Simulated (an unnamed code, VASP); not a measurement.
## Cross-check of Zr9Ti26O70 (glassy 74TiO2-26ZrO2 (mol %)) between VASP and the unnamed code

One calculation is typed for both programs; each brings its own data sets. How far apart do they land? The cell is taken from a series of runs on this material, whose earlier steps may have relaxed, scaled, displaced or heated it; both programs get it as it stands.

Program: the unnamed code. Level of theory: plane waves, with VASP 6.6.1 beside it; PBE. Results are calculated unless marked as measured.

## Step 1: The starting structure

The cell holds 105 atoms: 26 Ti, 9 Zr and 70 O. Cell: a = 11.114 Å, b = 11.114 Å, c = 11.114 Å, α = 90.0°, β = 90.0°, γ = 90.0°. As first built, before any earlier steps moved the atoms or strained the cell (in the runner's words): 105 atoms (26 Ti, 9 Zr, 70 O) placed at random at 3.98 g/cm^3, melted at 4000 K for 10 ps at fixed volume with the Morse and Coulomb pair potential with partial charges (Pedone, Malavasi, Menziani, Cormack and Segre, J. Phys. Chem. B 110, 11780 (2006)). Quenched from 4000 K to 300 K at 50 K/ps and fixed volume, held 10 ps at zero pressure, then minimised at fixed cell.

## Step 2: VASP: single point, PBE, pair 1

A single point takes one fixed geometry, so differences don't come from the geometry; what else differs is listed under the comparison.

Lines of VASP's logs that name or quote its potential files are left out.

Contents of INCAR:

```
SYSTEM = Zr9Ti26O70
PREC = Accurate
ENCUT = 520
EDIFF = 1E-06
NELM = 120
ISMEAR = 0
SIGMA = 0.05
LREAL = Auto
ALGO = Normal
GGA = PE
NBANDS = 496
LASPH = .TRUE.
LORBIT = 11
LWAVE = .FALSE.
LCHARG = .FALSE.
ISIF = 2
GGA_COMPAT = .FALSE.
EFERMI = MIDGAP
NCORE = 2
```

Contents of POSCAR:

```
Zr9Ti26O70
1.0
   11.1141000000      0.0000000000      0.0000000000
    0.0000000000     11.1141000000      0.0000000000
    0.0000000000      0.0000000000     11.1141000000
Ti Zr O
26 9 70
Direct
    0.8679400000      0.8859800000      0.7976400000
    0.8719800000      0.5764900000      0.7035500000
    0.2894400000      0.3028900000      0.9977800000
    0.8803300000      0.6889600000      0.4104400000
    0.5620300000      0.6256200000      0.3789200000
    0.2840800000      0.2013400000      0.2986400000
    0.6187700000      0.7105100000      0.8712600000
    0.4092800000      0.4874900000      0.8143400000
    0.7394100000      0.7460200000      0.1323700000
    0.2278600000      0.9105400000      0.5970200000
    0.4426800000      0.3664300000      0.5271300000
    0.1678700000      0.4724400000      0.6394800000
    0.5669000000      0.3172700000      0.1720800000
    0.0290300000      0.4643600000      0.0169400000
    0.6415400000      0.0297400000      0.2717500000
    0.4597300000      0.8395000000      0.1172500000
    0.5972000000      0.1887300000      0.8935800000
    0.8635300000      0.9973700000      0.4921100000
    0.2587800000      0.9665000000      0.9188900000
    0.6037100000      0.1143800000      0.5784600000
    0.3524900000      0.5499600000      0.1699400000
    0.1060600000      0.9515100000      0.3117300000
    0.7372300000      0.4050100000      0.4385000000
    0.7219000000      0.4700400000      0.9387900000
    0.5102900000      0.8125300000      0.6123300000
    0.7972400000      0.2705000000      0.6754000000
    0.1229900000      0.6872600000      0.8274500000
    0.0295100000      0.7806600000      0.0939900000
    0.0294100000      0.1836700000      0.8906300000
    0.0639900000      0.4366500000      0.3490400000
[... 69 atom lines left out ...]
    0.2256600000      0.0781100000      0.5556500000
    0.6982500000      0.0976400000      0.9824100000
    0.0306800000      0.6176900000      0.3888800000
    0.3740600000      0.7009700000      0.1176800000
    0.4639300000      0.2032200000      0.5888100000
    0.6584600000      0.3405800000      0.8473600000
```

Contents of KPOINTS:

```
Automatic mesh
0
Gamma
1 1 1
0 0 0
```

The projector-augmented-wave data sets are Ti_sv, Zr_sv and O (PBE family, release 64).

Launch:

```sh
> mpirun -np 8 vasp_gam
```

Numbers of over 12 decimals in the logs are rounded to 6 here.

Log:

```text
[banner, memory and clock lines left out]
running    8 mpi-ranks, on    1 nodes
[...]
LDA part: xc-table for (Slater+PW92), standard interpolation
 POSCAR, INCAR and KPOINTS ok, starting setup
[...]
entering main loop
       N       E                     dE             d eps       ncg     rms          rms(c)
DAV:   1     0.162175207254E+05    0.16218E+05   -0.46968E+05  1000   0.205E+03
DAV:   2     0.271880345160E+04   -0.13499E+05   -0.12937E+05   992   0.640E+02
DAV:   3    -0.774613958918E+03   -0.34934E+04   -0.33063E+04  1208   0.283E+02
DAV:   4    -0.118512322885E+04   -0.41051E+03   -0.40905E+03  1392   0.105E+02
[...]
DAV:  19    -0.944196803835E+03   -0.46795E-05   -0.37767E-05  1344   0.126E-02    0.954E-03
DAV:  20    -0.944196805404E+03   -0.15684E-05   -0.15257E-05  1248   0.730E-03    0.476E-03
DAV:  21    -0.944196806363E+03   -0.95929E-06   -0.24375E-06   720   0.375E-03
   1 F= -.94419681E+03 E0= -.94419681E+03  d E =0.000000E+00
```

Parts of OUTCAR (step 2):

```text
  Total       12.6978272     18.5001731     29.0984374     -1.9230108     -6.3829466     -2.7798498
  in kB       14.8189385     21.5905385     33.9591921     -2.2442406     -7.4491873     -3.2442104
  external PRESSURE =      23.4562230 kB  Pullay stress =       0.0000000 kB

 POSITION                                       TOTAL-FORCE (eV/Angst)
 -----------------------------------------------------------------------------------
      9.64637      9.84687      8.86505         0.386628     -0.293721      0.978556
      9.69127      6.40717      7.81933        -0.080903     -0.491854     -0.352291
      3.21687      3.36635     11.08943         0.322937      1.421580     -0.614421
      9.78408      7.65717      4.56167         0.001194     -0.632458     -0.914501
[...]
5.65063     10.29555      2.72584        -0.093320      0.277322      0.620831
      8.56430      6.25546      4.40374        -0.533796      1.064875     -0.007984
      9.93934      1.93774      6.33604         0.960848     -0.056781     -0.337745
      7.64750      1.64155      7.96292        -0.836179     -1.141363      0.335693
      1.56520      2.92923      4.01263        -0.226418      0.182256     -0.212150
      9.76652      7.42933      6.38927        -0.200418      0.364332      0.318772
      2.37953      5.84390      2.96046        -0.753107      0.108643      0.516022
      6.17110      5.25252      5.00690         0.316478     -0.850791      0.122317
      3.12417      2.83132      1.65967        -0.020209     -0.565410      1.183456
[...]
-----------------------------------------------------------------------------------
    total drift:                                0.000869      0.032613      0.022126

  FREE ENERGIE OF THE ION-ELECTRON SYSTEM (eV)
  ---------------------------------------------------
  free  energy   TOTEN  =      -944.1968063629 eV

  energy  without entropy=     -944.1968063629  energy(sigma->0) =     -944.19680636

[... 3 further parts left out ...]
[key lines of the parts left out:]
E-fermi :   4.2976
```

This run has no spin polarisation, so a moment on Ti, if there is one, isn't seen.

## Step 3: unnamed code: single point, PBE, pair 1

The unnamed code runs on its default PAW (the set named soft_2) files.

The same cell, functional, mesh and smearing now go to the unnamed code, which takes its cutoff from its data sets.

Contents of input.yaml:

```yaml
crystal:
  lattice:
    - [11.1141, 0.0, 0.0]
    - [0.0, 11.1141, 0.0]
    - [0.0, 0.0, 11.1141]
  atoms:
    - { symbol: Ti, position: [0.86794, 0.88598, 0.79764] }
    - { symbol: Ti, position: [0.87198, 0.57649, 0.70355] }
    - { symbol: Ti, position: [0.28944, 0.30289, 0.99778] }
    - { symbol: Ti, position: [0.88033, 0.68896, 0.41044] }
    - { symbol: Ti, position: [0.56203, 0.62562, 0.37892] }
    - { symbol: Ti, position: [0.28408, 0.20134, 0.29864] }
    - { symbol: Ti, position: [0.61877, 0.71051, 0.87126] }
    - { symbol: Ti, position: [0.40928, 0.48749, 0.81434] }
    - { symbol: Ti, position: [0.73941, 0.74602, 0.13237] }
    - { symbol: Ti, position: [0.22786, 0.91054, 0.59702] }
    - { symbol: Ti, position: [0.44268, 0.36643, 0.52713] }
    - { symbol: Ti, position: [0.16787, 0.47244, 0.63948] }
    - { symbol: Ti, position: [0.5669, 0.31727, 0.17208] }
    - { symbol: Ti, position: [0.02903, 0.46436, 0.01694] }
    - { symbol: Ti, position: [0.64154, 0.02974, 0.27175] }
    - { symbol: Ti, position: [0.45973, 0.8395, 0.11725] }
    - { symbol: Ti, position: [0.5972, 0.18873, 0.89358] }
    - { symbol: Ti, position: [0.86353, 0.99737, 0.49211] }
    - { symbol: Ti, position: [0.25878, 0.9665, 0.91889] }
    - { symbol: Ti, position: [0.60371, 0.11438, 0.57846] }
    - { symbol: Ti, position: [0.35249, 0.54996, 0.16994] }
    - { symbol: Ti, position: [0.10606, 0.95151, 0.31173] }
    - { symbol: Ti, position: [0.73723, 0.40501, 0.4385] }
    - { symbol: Ti, position: [0.7219, 0.47004, 0.93879] }
    - { symbol: Ti, position: [0.51029, 0.81253, 0.61233] }
    - { symbol: Ti, position: [0.79724, 0.2705, 0.6754] }
    - { symbol: Zr, position: [0.12299, 0.68726, 0.82745] }
    - { symbol: Zr, position: [0.02951, 0.78066, 0.09399] }
    - { symbol: Zr, position: [0.02941, 0.18367, 0.89063] }
    - { symbol: Zr, position: [0.06399, 0.43665, 0.34904] }
[... 69 atom lines left out ...]
    - { symbol: O, position: [0.22566, 0.07811, 0.55565] }
    - { symbol: O, position: [0.69825, 0.09764, 0.98241] }
    - { symbol: O, position: [0.03068, 0.61769, 0.38888] }
    - { symbol: O, position: [0.37406, 0.70097, 0.11768] }
    - { symbol: O, position: [0.46393, 0.20322, 0.58881] }
    - { symbol: O, position: [0.65846, 0.34058, 0.84736] }
kpoints:
  mp_grid: { grid: [1, 1, 1] }
hamiltonian:
  xc: pbe
scf:
  occupations: { method: gaussian, width: 0.05 }
output:
  forces: true
```

Launch:

```sh
> dft run input.yaml --threads 4 --pin off --max-ram 8192MiB --backend cpu --events-out ev --progress --plain --runs-dir out
```

Log:

```text
Engine: dft, x86_64-unknown-linux-gnu
Pseudopotentials: kind: paw
Pseudopotential: Ti, paw, valence charge 12, recommended cutoff 420 eV (normal), Ti.paw
Pseudopotential: Zr, paw, valence charge 12, recommended cutoff 420 eV (normal), Zr.paw
Pseudopotential: O, paw, valence charge 6, recommended cutoff 420 eV (normal), O.paw
Functional definition: PBE
  parameter kappa = 0.804
  parameter beta = 0.066725
  exchange = pbe_x(kappa = kappa, mu = beta*pi^2/3)
  correlation = pbe_c(beta = beta)
Crystal: 105 atoms, lattice volume = 1372.849 Å³
Basis set: ecut = 420 eV, 26865 PW (Γ), exchange–correlation on 150×150×150 points (8 copies of the dense FFT grid, shifted against one another)
Bands: 525, of which v1, the nominal top of the filled ones, is band 420 counted from 1 (419 counted from 0)
Symmetry: 1 space group operations
Space group: P1 (ITA 1), of the structure as read, at distance tolerance 1.1e-4 Å
k-points: 1
Non-local potential: Ti, projectors of the file, l = 0: 3, l = 1: 2, l = 2: 3, l = 3: 1
Non-local potential: Zr, projectors of the file, l = 0: 3, l = 1: 2, l = 2: 2, l = 3: 2
Non-local potential: O, projectors of the file, l = 0: 2, l = 1: 2, l = 2: 1
PAW form: soft (Blöchl's): semilocal exchange-correlation on the pseudo side does not see the compensation charge
PAW one-centre angular grid: Ti, 590 points (default); XC on 64 Gauss nodes
PAW one-centre angular grid: Zr, 590 points (default); XC on 64 Gauss nodes
PAW one-centre angular grid: O, 110 points (default); XC on 64 Gauss nodes
Initial density: superposition of atomic densities (neutral atoms: chi_scale 0, normalization atom), corrected by the library's trained network
Initial wavefunctions: pseudopotential atomic-orbital guess
Functional: x = pbe(κ = 0.804, μ = 0.219515), c = pbe(β = 0.066725)
SCF iter   1: F=—  HF=-142508.979000 eV  |F-HF|=—  |Δ(HF+E_count)|=         —  Δρ=4.50e-3  dr2=3.05e-1  ethr=1.77e-3  ⟨swp⟩=4.0  Hψ=1950  notcnv=0  defer=23
preconditioner: auto → Resta (q_TF=auto, 2.514 Å⁻¹)  ε∞=6.7  [insulator: Δε(μ)=2.464 eV  Ē_g=9.942 eV  σ=0.050 eV  W_gap=1.00  n_scr=364 (ndim 8)  ℏωp=23.7 eV  f_vac=0.114  D(μ)=0.00/eV (n_scr^D=0)  ε∞_Penn≈6.7]
SCF iter   2: F=—  HF=-142508.949176 eV  |F-HF|=—  |Δ(HF+E_count)|=   2.98e-2  Δρ=2.37e-3  dr2=6.41e-2  ethr=3.63e-5  ⟨swp⟩=3.0  Hψ=1011  notcnv=0  defer=80
SCF iter   3: F=—  HF=-142508.949697 eV  |F-HF|=—  |Δ(HF+E_count)|=   5.21e-4  Δρ=1.17e-3  dr2=2.72e-2  ethr=7.64e-6  ⟨swp⟩=2.0  Hψ=652  notcnv=0  defer=42
automatic band count: iteration 3 solves 486 bands in place of 525: the levels show a gap, and the empty bands left out lie too high to hold charge; the band table lists the bands solved (type scf.n_extra_bands for more)
SCF iter   4: F=—  HF=-142508.948515 eV  |F-HF|=—  |Δ(HF+E_count)|=   1.18e-3  Δρ=4.49e-4  dr2=4.22e-3  ethr=3.24e-6  ⟨swp⟩=2.0  Hψ=645  notcnv=0  defer=42
SCF iter   5: F=—  HF=-142508.948314 eV  |F-HF|=—  |Δ(HF+E_count)|=   2.01e-4  Δρ=2.38e-4  dr2=9.87e-4  ethr=5.02e-7  ⟨swp⟩=2.0  Hψ=645  notcnv=0  defer=42
SCF iter   6: F=—  HF=-142508.948500 eV  |F-HF|=—  |Δ(HF+E_count)|=   1.86e-4  Δρ=1.34e-4  dr2=2.84e-4  ethr=1.17e-7  ⟨swp⟩=2.0  Hψ=643  notcnv=0  defer=42
SCF iter   7: F=—  HF=-142508.948516 eV  |F-HF|=—  |Δ(HF+E_count)|=   1.56e-5  Δρ=5.31e-5  dr2=4.77e-5  ethr=3.38e-8  ⟨swp⟩=2.0  Hψ=685  notcnv=0  defer=42
SCF iter   8: F=—  HF=-142508.945432 eV  |F-HF|=—  |Δ(HF+E_count)|=   3.08e-3  Δρ=3.27e-5  dr2=1.73e-5  ethr=5.68e-9  ⟨swp⟩=2.0  Hψ=899  notcnv=0  defer=53
SCF iter   9: F=—  HF=-142508.945438 eV  |F-HF|=—  |Δ(HF+E_count)|=   5.82e-6  Δρ=1.41e-5  dr2=3.38e-6  ethr=2.06e-9  ⟨swp⟩=2.0  Hψ=681  notcnv=0  defer=53
SCF iter  10: F=—  HF=-142508.945439 eV  |F-HF|=—  |Δ(HF+E_count)|=   1.66e-6  Δρ=6.86e-6  dr2=8.34e-7  ethr=4.02e-10  ⟨swp⟩=2.0  Hψ=667  notcnv=0  defer=53
SCF iter  11: F=—  HF=-142508.945440 eV  |F-HF|=—  |Δ(HF+E_count)|=   4.09e-7  Δρ=4.07e-6  dr2=2.76e-7  ethr=9.93e-11  ⟨swp⟩=2.0  Hψ=667  notcnv=0  defer=53
SCF iter  12: F=-142508.945440 eV  HF=-142508.945440 eV  |F-HF|=2.71e-9  |Δ(HF+E_count)|=   1.46e-7  Δρ=2.15e-6  dr2=7.87e-8  ethr=1.19e-11  ⟨swp⟩=4.0  Hψ=1520  notcnv=0
SCF 1 converged in 12 iterations: F = -142508.945440 eV  dr2 = 7.87e-8
  greatest PAW one-centre occupation: 0.999 electrons in one spin orbital (limit 2), on the Ti atom at site 8 (counted from 0), in its partial waves of l = 0
SCF converged after 12 iterations
Free energy (F): -142508.945440 eV
Harris-Foulkes:  -142508.945440 eV  (|F-HF|=2.71e-9)
Internal energy: -142508.945440 eV  (E = F + TS)
E sigma→0 (E₀):  -142508.945440 eV
Fermi energy:    7.916826 eV
--- Per-component energies (eV) ---
  E_band       = -8069.817916
  E_kinetic    = 22361.650608
  E_local      = -66858.303956  (includes V_loc(G=0)·N_el)
  E_nonlocal   = 4126.003130
  E_hartree    = 25689.492414
  E_xc         = -9183.625976
  E_vxc        = -11514.689681  (∫ρ·V_xc dr)
  E_paw        = -64822.805086  (= ΣΔE_a)
  E_vpaw       = -7563.631094  (= ΣTr[D̂ρ^β])
  E_aug_tail   = 0.174385  (compensation charges beyond the density's cutoff)
  E_ewald      = -53821.530959
  E_smearing   = -0.000000  (= −TS)
  E_closure    = -0.000000  (closes the sum)
  Σ components = -142508.945440   (vs F -142508.945440, Δ=0.00e0)
--- Forces (eV/Å), atoms counted from 1 ---
  atom   1  Ti     0.36513413    -0.32789883     0.94480582
  atom   2  Ti    -0.10989414    -0.45714459    -0.41626735
  atom   3  Ti     0.31799068     1.48718488    -0.59430622
  atom   4  Ti     0.01826931    -0.62332600    -0.85274707
  atom   5  Ti    -0.51707644     0.06910253    -0.27840408
  atom   6  Ti    -0.07016539     0.90337159     0.31102893
  atom   7  Ti     0.27647552    -0.35615663     0.09353891
  atom   8  Ti    -0.39315527    -0.65722045     0.08027933
  atom   9  Ti     1.11676864    -0.37828475     0.08837183
  atom  10  Ti     0.01892513     0.07317949     0.60805181
  atom  11  Ti     0.31976958    -0.75380899     0.23721749
  atom  12  Ti     1.34494515    -0.11127504    -0.66258051
  atom  13  Ti    -0.48198042    -0.35832187    -1.51418942
  atom  14  Ti    -0.53908654    -0.11249852    -0.01811599
  atom  15  Ti     0.08268102     0.42817881     0.42964572
  atom  16  Ti     0.98905348    -0.48806947     0.04560926
  atom  17  Ti    -0.09321757     0.59030299     0.69938351
  atom  18  Ti    -0.32211239     0.19551512     0.17505455
  atom  19  Ti    -1.35775343     0.24633475    -0.73805892
  atom  20  Ti     1.35667738     1.09597033     0.25479131
  atom  21  Ti    -0.05011624    -0.30476026     0.26877980
  atom  22  Ti    -0.09685881     0.00734271    -0.82125104
  atom  23  Ti    -0.23244216    -0.79555793    -0.00209399
  atom  24  Ti    -0.67120992    -0.19460789    -0.17198990
[...]
atom  98  O     -0.37573647    -0.41827008     0.34289640
  atom  99  O     -0.24165085     0.39024087    -0.19103153
  atom 100  O     -0.07665733     0.85970566    -0.34753800
  atom 101  O      0.30360161    -0.60096715     0.03172344
  atom 102  O      0.59899721    -0.29014347     0.08710860
  atom 103  O     -0.46304775    -0.03871096    -0.12668346
  atom 104  O     -0.96354838     0.41097248     0.00539521
  atom 105  O      0.35775450     0.52567474    -0.44728506
  max |Σ_I F_I| component: 1.13e-4 eV/Å
```

Wall time 7.6 s (4 threads of AMD EPYC 9R45 (Zen 5), shared host); peak memory 2.2 GiB.

The column dr2 measures how far the density is from self-consistency, as an energy; F and HF (Harris–Foulkes) agree once it is small.

## Step 4: Differences

Known differences besides the potentials themselves: the cutoff is 420 eV in the unnamed code and 520 eV in VASP (PREC = Accurate, projectors in real space). Total energies have different zeros and are not compared.

Both answers:

```csv
quantity,unnamed code,VASP,difference
gap on the k mesh (eV),2.425,2.397,+0.028
```

Forces on 10 of the 105 atoms, those with the largest forces and the largest differences (eV/Å; atoms numbered as in POSCAR):

```csv
atom,"unnamed code x, y, z","VASP x, y, z"
Ti3,"0.318, 1.487, -0.594","0.323, 1.422, -0.614"
Ti12,"1.345, -0.111, -0.663","1.358, -0.124, -0.560"
Ti13,"-0.482, -0.358, -1.514","-0.469, -0.354, -1.512"
Ti19,"-1.358, 0.246, -0.738","-1.374, 0.226, -0.747"
Ti20,"1.357, 1.096, 0.255","1.387, 1.116, 0.179"
Zr27,"0.037, 0.861, -1.481","0.061, 0.847, -1.470"
Zr28,"-1.486, 0.747, 1.139","-1.465, 0.727, 1.125"
O52,"-0.836, -1.110, 0.246","-0.836, -1.141, 0.336"
O78,"-0.137, -1.570, -0.068","-0.098, -1.593, -0.084"
O95,"0.805, 0.325, 0.381","0.885, 0.352, 0.444"
```

The forces differ by 29 meV/Å r.m.s., which is 5.2 % of the r.m.s. force of 0.556 eV/Å (both taken over all components). A gap on the mesh is an upper bound, since the band edges may lie between its points.

(Part 1 of 2 ends here.)

[Lines on the potential files, build, host, timing and source positions are cut from VASP's logs without a mark.]

[Logs are printed without paths, hosts, clocks, repeated set-up lines and the standing remarks that a program may print on its own settings, such as how far it seeks lower states.]

[Hosts, paths, dates, database ids (printed as entryN), source tags and the programs' standing remarks are cut or masked in the printed files.]

[VASP runs that did not converge can be left out without a line of their own.]
